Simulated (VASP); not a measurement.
Wanted: the native input for a VASP 6.6.1 run.

```
Task                   : single point
Functional             : PBEsol
Potentials or basis    : VASP PAW PBE potentials, release 64 (Ta_pv, O)
Cutoff                 : 520 eV
k mesh                 : 12 × 12 × 18
Occupations            : gaussian, width 0.15 eV
Spin                   : no spin polarisation
Dipole correction      : no
Further INCAR settings : ALGO = Normal; EDIFF = 1e-06; NBANDS = 32
```

The structure of TaO2 lies in POSCAR:

```
TaO2
1.0
    4.8710768648      0.0000000000      0.0000000000
    0.0000000000      4.8710768648      0.0000000000
    0.0000000000      0.0000000000      2.9450768133
Ta O
2 4
Direct
    0.0000000000      0.0000000000      0.5000000000
    0.5000000000      0.5000000000      0.0000000000
    0.7134360097      0.2865639903      0.5000000000
    0.2865639903      0.7134360097      0.5000000000
    0.2134360097      0.2134360097      0.0000000000
    0.7865639903      0.7865639903      0.0000000000
```

This cell differs from its parent crystal: ratio of the length along z to the lengths across it x 1.05, volume and fractional coordinates fixed.

The input as run:

INCAR

```
SYSTEM = TaO2
ALGO = Normal
EDIFF = 1E-6
ENCUT = 520
GGA = PS
ISIF = 2
ISMEAR = 0
LASPH = .True.
LCHARG = .False.
LREAL = .False.
LWAVE = .False.
NBANDS = 32
NELM = 100
PREC = Accurate
SIGMA = 0.15
```

KPOINTS

```
k-points
0
Gamma
  12 12 18
  0 0 0
```

Potentials or basis: VASP PAW PBE potentials, release 64 (Ta_pv, O).

Launch:

```console
$ cat potpaw_PBE.64/Ta_pv/POTCAR potpaw_PBE.64/O/POTCAR > POTCAR
$ mpirun -np 1 vasp_std > vasp.out
```

Results of the run:

* Pressure: 1.0 GPa
* Largest force: 0.575 eV/Å
* Band gap on the k mesh: zero (bands 23 and 24 overlap by 2.68 eV)

Caveat: the stress differs along the axes, from -8 to 5 GPa; the PAW data sets were made with another functional, which shifts forces and pressure a little; spin-orbit coupling is left out, which moves the levels of the heavy elements.

Run time: 2.6 min on 1 thread of Intel(R) Xeon(R) 6975P-C (Granite Rapids), with other jobs on the host, peak memory 0.54 GiB.
